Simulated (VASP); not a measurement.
# Li2CoPO4F (P1) in VASP: electric field gradients with PBEsol

Aim: the electric field gradients of Li2CoPO4F with PBEsol.

All numbers are computed with VASP 6.6.1; they aren't measurements. Logs are shortened: lines on timing, memory, paths and dates and some standing lists are left out, and cuts for length are marked.

**1. The cell of the first run**

The typed cell holds 18 atoms: a = 5.338 Å, b = 5.358 Å, c = 7.488 Å, α = 108.52°, β = 108.33°, γ = 94.11°.

**2. Electric field gradients, PBEsol, collinear spin, ferromagnetic start**

File INCAR:

```
SYSTEM = Li2CoPO4F
PREC = Accurate ; ENCUT = 520
EDIFF = 1E-8 ; ISMEAR = -1
SIGMA = 0.02 ; LREAL = Auto
LASPH = .True. ; NELM = 150
ALGO = Normal ; ISIF = 2
LWAVE = .False. ; LCHARG = .False.
ISPIN = 2 ; MAGMOM = 2.6 2.6 0 0 0 0 0 0 0 0 0 0 0 0 0 0 0 0
LORBIT = 11 ; LMAXMIX = 4
GGA = PS ; LEFG = .True.
NBANDS = 70 ; KPAR = 4
```

File KPOINTS:

```
Automatic mesh
0
Gamma
  5 5 4
  0 0 0
```

File POSCAR:

```
Li2CoPO4F
1.0
    5.3383320000      0.0000000000      0.0000000000
   -0.3836200000      5.3438490000      0.0000000000
   -2.3545430000     -2.5530450000      6.6337270000
Co P F O Li
2 2 2 8 4
Direct
    0.9971011565      0.9964136191      0.5091108845
    0.0062615480      0.0005174235      0.0211919949
    0.3508069418      0.6419576218      0.7688384705
    0.6550127673      0.3621926812      0.2653302326
    0.1401487090      0.8800191225      0.2703645323
    0.8423486179      0.1319430030      0.7601427822
    0.6516975458      0.7140901817      0.9050037694
    0.7012714944      0.6621306079      0.3965600850
    0.3630206240      0.2736702909      0.1069388197
    0.8425377418      0.3142361476      0.1402414087
    0.1508406334      0.6750690756      0.8842694557
    0.3067366442      0.3383502813      0.6429425719
    0.7054353945      0.2015843509      0.4090958535
    0.3046709945      0.8293734396      0.6447342849
    0.7864410962      0.4549061988      0.6935664741
    0.4840761356      0.9291167930      0.4666125771
    0.5235905589      0.1944807549      0.8613185396
    0.1158833962      0.5315814067      0.0951462634
```

Potentials or basis: VASP PAW PBE potentials, release 64 (Co, P, F, O, Li_sv).

On the command line:

```bash
cat potpaw_PBE.64/Co/POTCAR potpaw_PBE.64/P/POTCAR potpaw_PBE.64/F/POTCAR potpaw_PBE.64/O/POTCAR potpaw_PBE.64/Li_sv/POTCAR > POTCAR
mpirun -np 4 vasp_std > vasp.out
```

OUTCAR:

```text
SYSTEM = Li2CoPO4F
   PREC = Accurate
   ENCUT = 520
   EDIFF = 1E-8
   ISMEAR = -1
   LREAL = Auto
   LASPH = .True.
   NELM = 150
   ISIF = 2
   ISPIN = 2
   LORBIT = 11
   GGA = PS

 ion  position               nearest neighbor table
   1  0.997  0.996  0.509-   8 2.05  13 2.06  14 2.07   5 2.09  12 2.11   6 2.22  16 2.64  16 2.75

   2  0.006  0.001  0.021-  10 2.03  11 2.06   7 2.10   5 2.10   9 2.10   6 2.23  18 2.70  18 2.80

   3  0.351  0.642  0.769-   7 1.55  14 1.55  12 1.56  11 1.56  15 2.74
   4  0.655  0.362  0.265-   8 1.55  13 1.55  10 1.56   9 1.56  17 2.70
   5  0.140  0.880  0.270-  18 1.88  16 1.89   1 2.09   2 2.10
   6  0.842  0.132  0.760-  15 1.96  17 2.08   1 2.22   2 2.23
   7  0.652  0.714  0.905-   3 1.55   2 2.10  15 2.10
   8  0.701  0.662  0.397-   4 1.55  16 1.95   1 2.05
   9  0.363  0.274  0.107-   4 1.56  18 1.98   2 2.10  17 2.20
  10  0.843  0.314  0.140-   4 1.56  18 1.98   2 2.03  17 2.10
  11  0.151  0.675  0.884-   3 1.56  18 2.01  15 2.02   2 2.06
  12  0.307  0.338  0.643-   3 1.56  17 2.08   1 2.11
  13  0.705  0.202  0.409-   4 1.55  15 2.02  16 2.05   1 2.06
  14  0.305  0.829  0.645-   3 1.55  16 2.04   1 2.07  17 2.07
  15  0.786  0.455  0.694-   6 1.96  13 2.02  11 2.02   7 2.10   3 2.74
  16  0.484  0.929  0.467-   5 1.89   8 1.95  14 2.04  13 2.05   1 2.64   1 2.75
  17  0.524  0.194  0.861-  14 2.07   6 2.08  12 2.08  10 2.10   9 2.20   4 2.70
  18  0.116  0.532  0.095-   5 1.88  10 1.98   9 1.98  11 2.01   2 2.70   2 2.80

  LATTYP: Found a triclinic cell.
 ALAT       =     5.3576008100
 B/A-ratio  =     1.4613386695
 C/A-ratio  =     1.3976168606
 COS(alpha) =     0.0029084209
 COS(beta)  =     0.3175667638
 COS(gamma) =     0.7331260340

  Lattice vectors:

 A1 = (   0.3836200000,  -5.3438490000,   0.0000000000)
 A2 = (   5.7219520000,  -5.3438490000,   0.0000000000)
 A3 = (  -2.3545430000,  -2.5530450000,   6.6337270000)

Analysis of symmetry for initial positions (statically):
=====================================================================
 Subroutine PRICEL returns:
 Original cell was already a primitive cell.

 Routine SETGRP: Setting up the symmetry group for a
 triclinic supercell.

 Subroutine GETGRP returns: Found  1 space group operations
 (whereof  1 operations were pure point group operations)
 out of a pool of  2 trial point group operations.

The static configuration has the point symmetry C_1 .

Analysis of symmetry for dynamics (positions and initial velocities):
=====================================================================
 Subroutine PRICEL returns:
 Original cell was already a primitive cell.

 Routine SETGRP: Setting up the symmetry group for a
 triclinic supercell.

 Subroutine GETGRP returns: Found  1 space group operations
 (whereof  1 operations were pure point group operations)
 out of a pool of  2 trial point group operations.

The dynamic configuration has the point symmetry C_1 .

Analysis of structural, dynamic, and magnetic symmetry:
=====================================================================
 Subroutine PRICEL returns:
 Original cell was already a primitive cell.

 Routine SETGRP: Setting up the symmetry group for a
 triclinic supercell.

 Subroutine GETGRP returns: Found  1 space group operations
 (whereof  1 operations were pure point group operations)
 out of a pool of  2 trial point group operations.

The overall configuration has the point symmetry C_1 .

 Subroutine INISYM returns: Found  1 space group operations
 (whereof  1 operations are pure point group operations),
 and found     1 'primitive' translations

----------------------------------------------------------------------------------------

                                     Primitive cell

  volume of cell :     189.2419

  direct lattice vectors                    reciprocal lattice vectors
     5.338332000  0.000000000  0.000000000     0.187324430  0.013447498  0.071663409
    -0.383620000  5.343849000  0.000000000     0.000000000  0.187131036  0.072018935
[... 160 lines left out ...]
  free energy    TOTEN  =      -117.84022428 eV

  energy without entropy =     -117.84020470  energy(sigma->0) =     -117.84021449

 E-fermi :   3.8484     XC(G=0): -10.1747

 val. band max:        3.6816418093   @ k =  -0.4000   0.4000  -0.0000
 cond. band min:       4.0028518663   @ k =   0.0000   0.0000   0.5000
 fundamental gap:      0.3212100570
 Fermi energy:         3.8483737583

 spin component 1

 k-point     1 :       0.0000    0.0000    0.0000
  band No.  band energies     occupation
      1     -40.6606      1.00000
      2     -40.5620      1.00000
      3     -40.1856      1.00000
      4     -40.1758      1.00000
      5     -19.7571      1.00000
      6     -19.5029      1.00000
[... 1573 lines left out ...]
     62      11.3894      0.00000
     63      11.7366      0.00000

 [... further k-points ...]

 spin component 2

 k-point     1 :       0.0000    0.0000    0.0000
  band No.  band energies     occupation
      1     -40.6602      1.00000
      2     -40.5615      1.00000
      3     -40.1858      1.00000
      4     -40.1759      1.00000
      5     -19.5985      1.00000
      6     -19.3785      1.00000
[... 1573 lines left out ...]
     62      11.4695      0.00000
     63      11.8192      0.00000

 [... further k-points ...]

 [bands above 63 left out]

------------------------ aborting loop because EDIFF is reached ----------------------------------------

  FORCE on cell =-STRESS in cart. coord.  units (eV):
  Direction    XX          YY          ZZ          XY          YZ          ZX
  --------------------------------------------------------------------------------------
  -------------------------------------------------------------------------------------
  Total       -4.3424488     -4.2464080     -4.3521432      0.0208898     -0.3218534     -0.4713455
  in kB      -36.7644387    -35.9513290    -36.8465143      0.1768594     -2.7249046     -3.9905486
  external PRESSURE =     -36.5207607 kB  Pullay stress =       0.0000000 kB

 VOLUME and BASIS-vectors are now :
 -----------------------------------------------------------------------------
  energy-cutoff  :      520.00
  volume of cell :      189.24
      direct lattice vectors                 reciprocal lattice vectors
     5.338332000  0.000000000  0.000000000     0.187324430  0.013447498  0.071663409
    -0.383620000  5.343849000  0.000000000     0.000000000  0.187131036  0.072018935
    -2.354543000 -2.553045000  6.633727000     0.000000000  0.000000000  0.150744823

 POSITION                                       TOTAL-FORCE (eV/Angst)
 -----------------------------------------------------------------------------------
      3.74189      4.02490      3.37730        -0.024915     -0.009478      0.002027
     -0.01667     -0.05134      0.14058        -0.039482      0.006424     -0.003204
     -0.18381      1.46765      5.10026        -0.074078      0.075150     -0.022447
      2.73300      1.25810      1.76013         0.037301     -0.097791      0.001061
     -0.22602      4.01244      1.79352        -0.054264      0.046280     -0.001922
      2.65633     -1.23560      5.04258         0.002441     -0.016369      0.002832
[... 10 lines left out ...]
      0.69248     -1.15971      5.71375         0.003745     -0.018733     -0.010654
      0.19067      2.59778      0.63117        -0.017587     -0.013459     -0.026861
 -----------------------------------------------------------------------------------
    total drift:                                0.001828      0.000201      0.001847

  FREE ENERGIE OF THE ION-ELECTRON SYSTEM (eV)
  ---------------------------------------------------
  free  energy   TOTEN  =      -117.8402242820 eV

  energy  without entropy=     -117.8402046951  energy(sigma->0) =     -117.84021449

 Electric field gradients (V/A^2)
---------------------------------------------------------------------
 ion       V_xx      V_yy      V_zz      V_xy      V_xz      V_yz
---------------------------------------------------------------------
   1     -74.997     4.276    70.720    35.959    67.725     1.850
   2      -9.636   -69.033    78.669    27.142    16.851    67.683
   3      -6.243    -6.026    12.269    -0.176    -2.891    -1.070
   4       5.782    -2.027    -3.755     1.865    -0.027    -1.687
   5     -17.921   -24.646    42.567   -17.528   -26.766   -30.361
   6      -5.207   -18.011    23.218   -19.417   -21.324   -26.485
[... 10 lines left out ...]
  17      -0.284     0.822    -0.538     0.092    -0.307    -0.150
  18      -0.506    -0.001     0.507     0.024     1.023     0.270
---------------------------------------------------------------------

 Electric field gradients after diagonalization (V/A^2)
 (convention: |V_zz| > |V_xx| > |V_yy|)
----------------------------------------------------------------------
 ion       V_xx      V_yy      V_zz     asymmetry (V_yy - V_xx)/ V_zz
----------------------------------------------------------------------
   1      99.789    11.235  -111.024       0.798
   2     -99.599   -10.906   110.505       0.803
   3      -6.833    -5.933    12.766       0.071
   4      -4.877    -1.344     6.221       0.568
   5     -55.777    -3.454    59.231       0.883
   6      39.446     8.764   -48.210       0.636
[... 10 lines left out ...]
  17      -0.746    -0.106     0.853       0.751
  18      -1.155    -0.037     1.192       0.938
----------------------------------------------------------------------

           NMR quadrupolar parameters

 Cq : quadrupolar parameter    Cq=e*Q*V_zz/h
 eta: asymmetry parameters     (V_yy - V_xx)/ V_zz
 Q  : nuclear electric quadrupole moment in mb (millibarn)
----------------------------------------------------------------------
 ion       Cq(MHz)       eta       Q (mb)
----------------------------------------------------------------------
   1      -0.268       0.798       1.000
   2       0.267       0.803       1.000
   3       0.031       0.071       1.000
   4       0.015       0.568       1.000
   5       0.143       0.883       1.000
   6      -0.117       0.636       1.000
[... 10 lines left out ...]
  17       0.002       0.751       1.000
  18       0.003       0.938       1.000
----------------------------------------------------------------------

 total charge

# of ion       s       p       d       tot
------------------------------------------
    1        0.271   0.339   7.098   7.707
    2        0.269   0.336   7.094   7.700
    3        0.913   1.502   0.000   2.415
    4        0.911   1.495   0.000   2.405
    5        1.730   4.365   0.000   6.094
    6        1.731   4.343   0.000   6.073
[... 10 lines left out ...]
   17        2.014   0.050   0.000   2.064
   18        2.019   0.057   0.000   2.076
--------------------------------------------------
tot         26.325  41.218  14.192  81.735

 magnetization (x)

# of ion       s       p       d       tot
------------------------------------------
    1        0.012   0.010   2.607   2.629
    2        0.013   0.010   2.610   2.632
    3        0.003   0.007   0.000   0.010
    4        0.003   0.008   0.000   0.011
    5        0.006   0.074   0.000   0.079
    6        0.005   0.059   0.000   0.063
[... 10 lines left out ...]
   17        0.000   0.000   0.000   0.000
   18        0.000  -0.000   0.000  -0.000
--------------------------------------------------
tot          0.089   0.535   5.217   5.841
```

Run time: 34 min. Hardware: 4 MPI ranks of Intel Xeon Platinum 8124M at 3.00GHz (Skylake/Cascade Lake), shared host; peak memory 0.94 GiB.

Results:

- Free energy: -117.8402 eV
- Largest force: 0.220 eV/Å
- Band gap on the k mesh: 0.32 eV (least direct gap 0.34 eV)
- Net moment: 6.00 μB per cell
- Site moments: Co +2.63; P +0.01; F +0.08, +0.06; O +0.06, +0.05, +0.04 (each value once); Li +0.00, -0.00 (each value once) μB
- Largest electric field gradient by atom: Co -111.0, +110.5; P +12.8, +6.2; F +59.2, -48.2; O +89.5, +92.4, +93.1, +92.0, +88.8, +88.1, +92.9, +91.7; Li -1.1, +0.9, +1.2 (each value once) V/Å²
- Valence electrons inside the program's atomic spheres: Co 7.71, 7.70; P 2.42, 2.40; F 6.09, 6.07; O 5.12, 5.13, 5.14 (each value once); Li 2.07, 2.06, 2.08 (each value once)

Forces in eV/Å, atoms in the order of the input:
```
Co  -0.025 -0.009  0.002
Co  -0.039  0.006 -0.003
P   -0.074  0.075 -0.022
P    0.037 -0.098  0.001
F   -0.054  0.046 -0.002
F    0.002 -0.016  0.003
O    0.148  0.056  0.099
O    0.096  0.176  0.090
O   -0.110 -0.060 -0.052
O    0.135 -0.097 -0.087
O   -0.102  0.077  0.101
O   -0.048 -0.142 -0.094
O    0.084 -0.098  0.068
O   -0.062  0.096 -0.093
Li   0.021  0.001  0.008
Li   0.006  0.020  0.021
Li   0.004 -0.019 -0.011
Li  -0.018 -0.013 -0.027
```

Levels at points of the mesh, in eV from the valence-band top:
Spin up:
```tsv
k point	band 50	band 51	band 52	band 53	band 54	band 55	band 56	band 57	band 58	band 59
(0.00, 0.00, 0.00)	-1.64	-1.34	-1.10	-1.05	-0.48	3.14	6.06	6.23	6.35	6.79
(0.00, 0.00, 0.50)	-1.52	-1.45	-1.39	-0.80	-0.70	4.39	4.46	6.49	6.70	6.85
```
Spin down:
```tsv
k point	band 45	band 46	band 47	band 48	band 49	band 50	band 51	band 52
(0.00, 0.00, 0.00)	-0.38	-0.13	-0.10	-0.03	0.34	0.37	1.27	1.74
(0.00, 0.00, 0.50)	-0.25	-0.25	-0.07	-0.02	0.32	0.40	1.50	1.58
```

Electric field gradients, principal values (V/Å²):
| atom | least | middle | greatest (by size) |
| --- | --- | --- | --- |
| 1 Co | 11.235 | 99.789 | -111.024 |
| 2 Co | -10.906 | -99.599 | 110.505 |
| 3 P | -5.933 | -6.833 | 12.766 |
| 4 P | -1.344 | -4.877 | 6.221 |
| 5 F | -3.454 | -55.777 | 59.231 |
| 6 F | 8.764 | 39.446 | -48.210 |
| 7 O | -41.363 | -48.122 | 89.485 |
| 8 O | -36.756 | -55.623 | 92.379 |
| 9 O | -39.734 | -53.328 | 93.062 |
| 10 O | -38.679 | -53.301 | 91.980 |
| 11 O | -38.628 | -50.123 | 88.752 |
| 12 O | -38.407 | -49.711 | 88.118 |
| 13 O | -36.555 | -56.394 | 92.948 |
| 14 O | -41.584 | -50.108 | 91.692 |
| 15 Li | 0.329 | 0.766 | -1.094 |
| 16 Li | 0.349 | 0.704 | -1.053 |
| 17 Li | -0.106 | -0.746 | 0.853 |
| 18 Li | -0.037 | -1.155 | 1.192 |

Caveat: the cutoff is under 1.25 times the usual one of these potentials, so pressure, stress and relaxed cells hold a basis-set (Pulay) error; semilocal functionals underestimate gaps, and a narrow one can read as zero; without QUAD_EFG the Cq values of the log hold for a quadrupole moment of 1 mb, not for the nuclei; the PAW data sets were made with another functional, which shifts forces and pressure a little.
